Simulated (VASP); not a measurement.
# ZnSnN2 (Pna2_1) in VASP: single point with LDA

Aim: the single point of ZnSnN2 with LDA.

All numbers are computed with VASP 6.6.1; they aren't measurements. Logs are shortened: lines on timing, memory, paths and dates and some standing lists are left out, and cuts for length are marked.

### 1 The cell of the first run

It takes space group Pna2_1 (No. 33, orthorhombic). Conventional cell: a = 5.854 Å, b = 6.737 Å, c = 5.481 Å, α = 90.00°, β = 90.00°, γ = 90.00°. Within 2.7 Å of Zn (site symmetry 1) lie 4 N at 2.05 to 2.07 Å. Within 2.7 Å of Sn (site symmetry 1) lie 4 N at 2.06 to 2.08 Å. Within 2.7 Å of N (site symmetry 1) lie 2 Zn at 2.05 to 2.07 Å and 2 Sn at 2.07 to 2.08 Å. Within 2.7 Å of N (site symmetry 1) lie 2 Zn at 2.05 Å and 2 Sn at 2.06 to 2.07 Å.

### 2 Single point, LDA

Input file INCAR:

```
  PREC = Accurate
  ENCUT = 520
  EDIFF = 1E-7
  ISMEAR = 0
  SIGMA = 0.01
  LREAL = Auto
  LASPH = T
  NELM = 80
  ALGO = Normal
  ISIF = 2
  LWAVE = F
  LCHARG = T
  LELF = T
  LVHAR = T
  NBANDS = 86
  LUSENCCL = F
```

Input file KPOINTS:

```
regular mesh
0
Gamma
  2 2 4
```

Input file POSCAR:

```
ZnSnN2
1.0
    5.8542731000      0.0000000000      0.0000000000
    0.0000000000      6.7374542000      0.0000000000
    0.0000000000      0.0000000000      5.4805833100
Zn Sn N
4 4 8
Direct
    0.5830626200      0.8749452500      0.9988123700
    0.4169373800      0.1250547500      0.4988123700
    0.9169373800      0.3749452500      0.4988123700
    0.0830626200      0.6250547500      0.9988123700
    0.5884004200      0.3750626400      0.9992746000
    0.4115995800      0.6249373600      0.4992746000
    0.9115995800      0.8750626400      0.4992746000
    0.0884004200      0.1249373600      0.9992746000
    0.5823959500      0.3743669400      0.3783547300
    0.4176040500      0.6256330600      0.8783547300
    0.9176040500      0.8743669400      0.8783547300
    0.0823959500      0.1256330600      0.3783547300
    0.5797158200      0.8757858300      0.3735593100
    0.4202841800      0.1242141700      0.8735593100
    0.9202841800      0.3757858300      0.8735593100
    0.0797158200      0.6242141700      0.3735593100
```

Potentials or basis: VASP PAW LDA potentials, release 64 (Zn, Sn_d, N).

The run is started by

```
$ cat potpaw_LDA.64/Zn/POTCAR potpaw_LDA.64/Sn_d/POTCAR potpaw_LDA.64/N/POTCAR > POTCAR
$ mpirun -np 1 vasp_std > vasp.out
```

OUTCAR:

```text
PREC = Accurate
   ENCUT = 520
   EDIFF = 1E-7
   ISMEAR = 0
   LREAL = Auto
   LASPH = T
   NELM = 80
   ISIF = 2

 ion  position               nearest neighbor table
   1  0.583  0.875  0.999-  10 2.05  14 2.05  13 2.05  11 2.07   7 3.35   7 3.35   8 3.35   6 3.37
                             5 3.37   5 3.37   6 3.37
   2  0.417  0.125  0.499-   9 2.05  13 2.05  14 2.05  12 2.07   8 3.35   8 3.35   7 3.35   5 3.37
                             6 3.37   6 3.37   5 3.37
   3  0.917  0.375  0.499-  12 2.05  16 2.05  15 2.05   9 2.07   5 3.35   5 3.35   6 3.35   8 3.37
                             7 3.37   7 3.37   8 3.37
   4  0.083  0.625  0.999-  11 2.05  15 2.05  16 2.05  10 2.07   6 3.35   6 3.35   5 3.35   7 3.37
                             8 3.37   8 3.37   7 3.37
   5  0.588  0.375  0.999-  15 2.06  10 2.07  14 2.07   9 2.08   3 3.35   3 3.35   4 3.35   2 3.37
                             1 3.37   1 3.37   2 3.37   8 3.38   8 3.38   6 3.38   6 3.38
   6  0.412  0.625  0.499-  16 2.06   9 2.07  13 2.07  10 2.08   4 3.35   4 3.35   3 3.35   1 3.37
                             2 3.37   2 3.37   1 3.37   7 3.38   7 3.38   5 3.38   5 3.38
   7  0.912  0.875  0.499-  13 2.06  12 2.07  16 2.07  11 2.08   1 3.35   1 3.35   2 3.35   4 3.37
                             3 3.37   3 3.37   4 3.37   6 3.38   6 3.38   8 3.38   8 3.38
   8  0.088  0.125  0.999-  14 2.06  11 2.07  15 2.07  12 2.08   2 3.35   2 3.35   1 3.35   3 3.37
                             4 3.37   4 3.37   3 3.37   5 3.38   5 3.38   7 3.38   7 3.38
   9  0.582  0.374  0.378-   2 2.05   3 2.07   6 2.07   5 2.08
  10  0.418  0.626  0.878-   1 2.05   4 2.07   5 2.07   6 2.08
  11  0.918  0.874  0.878-   4 2.05   1 2.07   8 2.07   7 2.08
  12  0.082  0.126  0.378-   3 2.05   2 2.07   7 2.07   8 2.08
  13  0.580  0.876  0.374-   2 2.05   1 2.05   7 2.06   6 2.07
  14  0.420  0.124  0.874-   1 2.05   2 2.05   8 2.06   5 2.07
  15  0.920  0.376  0.874-   4 2.05   3 2.05   5 2.06   8 2.07
  16  0.080  0.624  0.374-   3 2.05   4 2.05   6 2.06   7 2.07

  LATTYP: Found a simple orthorhombic cell.
 ALAT       =     5.4805833100
 B/A-ratio  =     1.0681843097
 C/A-ratio  =     1.2293315910

  Lattice vectors:

 A1 = (   0.0000000000,   0.0000000000,   5.4805833100)
 A2 = (   5.8542731000,   0.0000000000,   0.0000000000)
 A3 = (   0.0000000000,   6.7374542000,   0.0000000000)

Analysis of symmetry for initial positions (statically):
=====================================================================
 Subroutine PRICEL returns:
 Original cell was already a primitive cell.

 Routine SETGRP: Setting up the symmetry group for a
 simple orthorhombic supercell.

 Subroutine GETGRP returns: Found  4 space group operations
 (whereof  1 operations were pure point group operations)
 out of a pool of  8 trial point group operations.

The static configuration has the point symmetry C_1 .
 The point group associated with its full space group is C_2v.

Analysis of symmetry for dynamics (positions and initial velocities):
=====================================================================
 Subroutine PRICEL returns:
 Original cell was already a primitive cell.

 Routine SETGRP: Setting up the symmetry group for a
 simple orthorhombic supercell.

 Subroutine GETGRP returns: Found  4 space group operations
 (whereof  1 operations were pure point group operations)
 out of a pool of  8 trial point group operations.

The dynamic configuration has the point symmetry C_1 .
 The point group associated with its full space group is C_2v.

 Subroutine INISYM returns: Found  4 space group operations
 (whereof  1 operations are pure point group operations),
 and found     1 'primitive' translations

----------------------------------------------------------------------------------------

                                     Primitive cell

  volume of cell :     216.1701

  direct lattice vectors                    reciprocal lattice vectors
     5.854273100  0.000000000  0.000000000     0.170815400  0.000000000  0.000000000
     0.000000000  6.737454200  0.000000000     0.000000000  0.148424015  0.000000000
     0.000000000  0.000000000  5.480583310     0.000000000  0.000000000  0.182462330

  length of vectors
     5.854273100  6.737454200  5.480583310     0.170815400  0.148424015  0.182462330

  position of ions in fractional coordinates (direct lattice)
     0.583062620  0.874945250  0.998812370
     0.416937380  0.125054750  0.498812370
     0.916937380  0.374945250  0.498812370
     0.083062620  0.625054750  0.998812370
     0.588400420  0.375062640  0.999274600
     0.411599580  0.624937360  0.499274600
[... 42 lines left out ...]
     0.000000000  0.074212007  0.000000000     0.000000000  0.500000000  0.000000000
     0.000000000  0.000000000  0.045615582     0.000000000  0.000000000  0.250000000

  Length of vectors
     0.085407700  0.074212007  0.045615582

  Shift w.r.t. Gamma in fractional coordinates (k-lattice)
     0.000000000  0.000000000  0.000000000

 Subroutine IBZKPT returns following result:
 ===========================================

 Found     12 irreducible k-points:

 Following reciprocal coordinates:
            Coordinates               Weight
  0.000000  0.000000  0.000000      1.000000
  0.500000  0.000000  0.000000      1.000000
  0.000000  0.500000  0.000000      1.000000
  0.500000  0.500000  0.000000      1.000000
  0.000000  0.000000  0.250000      2.000000
  0.500000  0.000000  0.250000      2.000000
  0.000000  0.500000  0.250000      2.000000
  0.500000  0.500000  0.250000      2.000000
  0.000000  0.000000  0.500000      1.000000
  0.500000  0.000000  0.500000      1.000000
  0.000000  0.500000  0.500000      1.000000
  0.500000  0.500000  0.500000      1.000000
   k-points           NKPTS =     12   k-points in BZ     NKDIM =     12   number of bands    NBANDS=     86
   number of dos      NEDOS =    301   number of ions     NIONS =     16
   total plane-waves  NPLWV = 100800
   dimension x,y,z NGX =    48 NGY =   50 NGZ =   42
   dimension x,y,z NGXF=    96 NGYF=  100 NGZF=   84
   ions per type =               4   4   8
   NGX,Y,Z   is equivalent  to a cutoff of  13.63, 12.34, 12.74 a.u.
   NGXF,Y,Z  is equivalent  to a cutoff of  27.26, 24.67, 25.48 a.u.
 SYSTEM =  unknown system
   PREC   = accura    normal or accurate (medium, high low for compatibility)
   ISTART =      0    job   : 0-new  1-cont  2-samecut
   ICHARG =      2    charge: 1-file 2-atom 10-const
   ISPIN  =      1    spin polarized calculation?
   LNONCOLLINEAR =      F non collinear calculations
   LSORBIT =      F    spin-orbit coupling
   LASPH  =      T    aspherical Exc in radial PAW
   ENCUT  =  520.0 eV  38.22 Ry    6.18 a.u.  10.89 12.53 10.19*2*pi/ulx,y,z
   NELM   =     80;   NELMIN=  2; NELMDL= -5     # of ELM steps
   EDIFF  = 0.1E-06   stopping-criterion for ELM
   LREAL  =      T    real-space projection
   EDIFFG = 0.1E-05   stopping-criterion for IOM
   NSW    =      0    number of steps for IOM
   IBRION =     -1    ionic relax: 0-MD 1-quasi-New 2-CG
   NFREE  =      0    steps in history (QN), initial steepest desc. (CG)
   ISIF   =      2    stress and relaxation
   ISYM   =      2    0-nonsym 1-usesym 2-fastsym
   POTIM  = 0.5000    time-step for ionic-motion
   TEBEG  =    0.0;   TEEND  =   0.0 temperature during run
   PSTRESS=    0.0 pullay stress
   NELECT =     144.0000    total number of electrons
   NUPDOWN=      -1.0000    fix difference up-down
   EMIN   =  10.00;   EMAX   =-10.00  energy-range for DOS
   EFERMI =   0.00;   METHOD = LEGACY
   ISMEAR =     0;   SIGMA  =   0.01  broadening in eV -4-tet -1-fermi 0-gaus
   EFERMI_NEDOS =   21; number of points for ismear=-14 and -15
   IALGO  =     38    algorithm
   IMIX   =      4    mixing-type and parameters
     AMIX     =   0.40;   BMIX     =  1.00
     AMIX_MAG =   1.60;   BMIX_MAG =  1.00
  volume/ion in A,a.u.               =      13.51        91.17
  Fermi-wavevector in a.u.,A,eV,Ry     =   1.429762  2.701859 27.813299  2.044220
  Thomas-Fermi vector in A             =   2.549681
   LORBIT       =      0    0 simple, 1 ext, 2 COOP (PROOUT), +10 PAW based schemes
   GGA     = CA    functional components
   LHFCALC =     F    Hartree Fock is set to
   AEXX    =    0.0000 exact exchange contribution
   IVDW    =     0    specifies the selected vdW correction
   LEPSILON=     F    determine dielectric tensor
   LRPA    =     F    only Hartree local field effects (RPA)
 non-spin polarized calculation
 Gauss-broadening in eV      SIGMA  =   0.01
  energy-cutoff  :      520.00
  volume of cell :      216.17
 maximum number of plane-waves:      5860
 NGX is ok and might be reduce to    48
   NGX = 21   NGY = 25   NGZ = 21

 number of electron     143.9999903 magnetization

 Free energy of the ion-electron system (eV)
  ---------------------------------------------------
  ext. energy  EPLUGINS =         0.00000000
  ---------------------------------------------------
  free energy    TOTEN  =       -99.10631696 eV

  energy without entropy =      -99.10631696  energy(sigma->0) =      -99.10631696

 E-fermi :   5.1626     XC(G=0): -11.4687

 val. band max:        5.1189369410   @ k =   0.0000   0.0000   0.0000
 cond. band min:       5.3130532280   @ k =   0.0000   0.0000   0.0000
 fundamental gap:      0.1941162870
 Fermi energy:         5.1626366498

 k-point     1 :       0.0000    0.0000    0.0000
  band No.  band energies     occupation
      1     -15.8166      2.00000
      2     -15.8165      2.00000
      3     -15.8080      2.00000
      4     -15.7971      2.00000
      5     -15.7865      2.00000
      6     -15.7176      2.00000
[... 1033 lines left out ...]
     83      11.2205      0.00000
     84      11.2205      0.00000
 [bands above 84 left out]

------------------------ aborting loop because EDIFF is reached ----------------------------------------

  FORCE on cell =-STRESS in cart. coord.  units (eV):
  Direction    XX          YY          ZZ          XY          YZ          ZX
  --------------------------------------------------------------------------------------
  -------------------------------------------------------------------------------------
  Total       -7.1454579     -6.5425401     -7.0250196      0.0000000      0.0000000      0.0000000
  in kB      -52.9596445    -48.4910275    -52.0669979      0.0000000      0.0000000      0.0000000
  external PRESSURE =     -51.1725566 kB  Pullay stress =       0.0000000 kB

 VOLUME and BASIS-vectors are now :
 -----------------------------------------------------------------------------
  energy-cutoff  :      520.00
  volume of cell :      216.17
      direct lattice vectors                 reciprocal lattice vectors
     5.854273100  0.000000000  0.000000000     0.170815400  0.000000000  0.000000000
     0.000000000  6.737454200  0.000000000     0.000000000  0.148424015  0.000000000
     0.000000000  0.000000000  5.480583310     0.000000000  0.000000000  0.182462330

 POSITION                                       TOTAL-FORCE (eV/Angst)
 -----------------------------------------------------------------------------------
      3.41341      5.89490      5.47407         0.005522     -0.001749      0.005771
      2.44087      0.84255      2.73378        -0.005522      0.001749      0.005771
      5.36800      2.52618      2.73378        -0.005522     -0.001749      0.005771
      0.48627      4.21128      5.47407         0.005522      0.001749      0.005771
      3.44466      2.52697      5.47661        -0.000634      0.004672      0.001168
      2.40962      4.21049      2.73632         0.000634     -0.004672      0.001168
[... 8 lines left out ...]
      5.38759      2.53184      4.78761         0.022075      0.065045     -0.055206
      0.46668      4.20561      2.04732        -0.022075     -0.065045     -0.055206
 -----------------------------------------------------------------------------------
    total drift:                                0.000000      0.000000     -0.002033

  FREE ENERGIE OF THE ION-ELECTRON SYSTEM (eV)
  ---------------------------------------------------
  free  energy   TOTEN  =       -99.1063169606 eV

  energy  without entropy=      -99.1063169606  energy(sigma->0) =      -99.10631696
```

It took 2.3 min on 1 × NVIDIA H100 80GB with 1 thread of AMD EPYC 7R13 (Zen 3), shared host; peak memory 1.5 GiB.

Results:

- Free energy: -99.1063 eV
- Pressure: -5.1 GPa
- Largest force: 0.090 eV/Å
- Band gap on the k mesh: 0.19 eV

Forces in eV/Å, atoms in the order of the input:
```
Zn   0.006 -0.002  0.006
Zn  -0.006  0.002  0.006
Zn  -0.006 -0.002  0.006
Zn   0.006  0.002  0.006
Sn  -0.001  0.005  0.001
Sn   0.001 -0.005  0.001
Sn   0.001  0.005  0.001
Sn  -0.001 -0.005  0.001
N    0.035 -0.067  0.048
N   -0.035  0.067  0.048
N   -0.035 -0.067  0.048
N    0.035  0.067  0.048
N   -0.022  0.065 -0.055
N    0.022 -0.065 -0.055
N    0.022  0.065 -0.055
N   -0.022 -0.065 -0.055
```

Caveat: the k points lie up to 0.54 Å⁻¹ apart; spin-orbit coupling is left out, which moves the levels of the heavy elements.
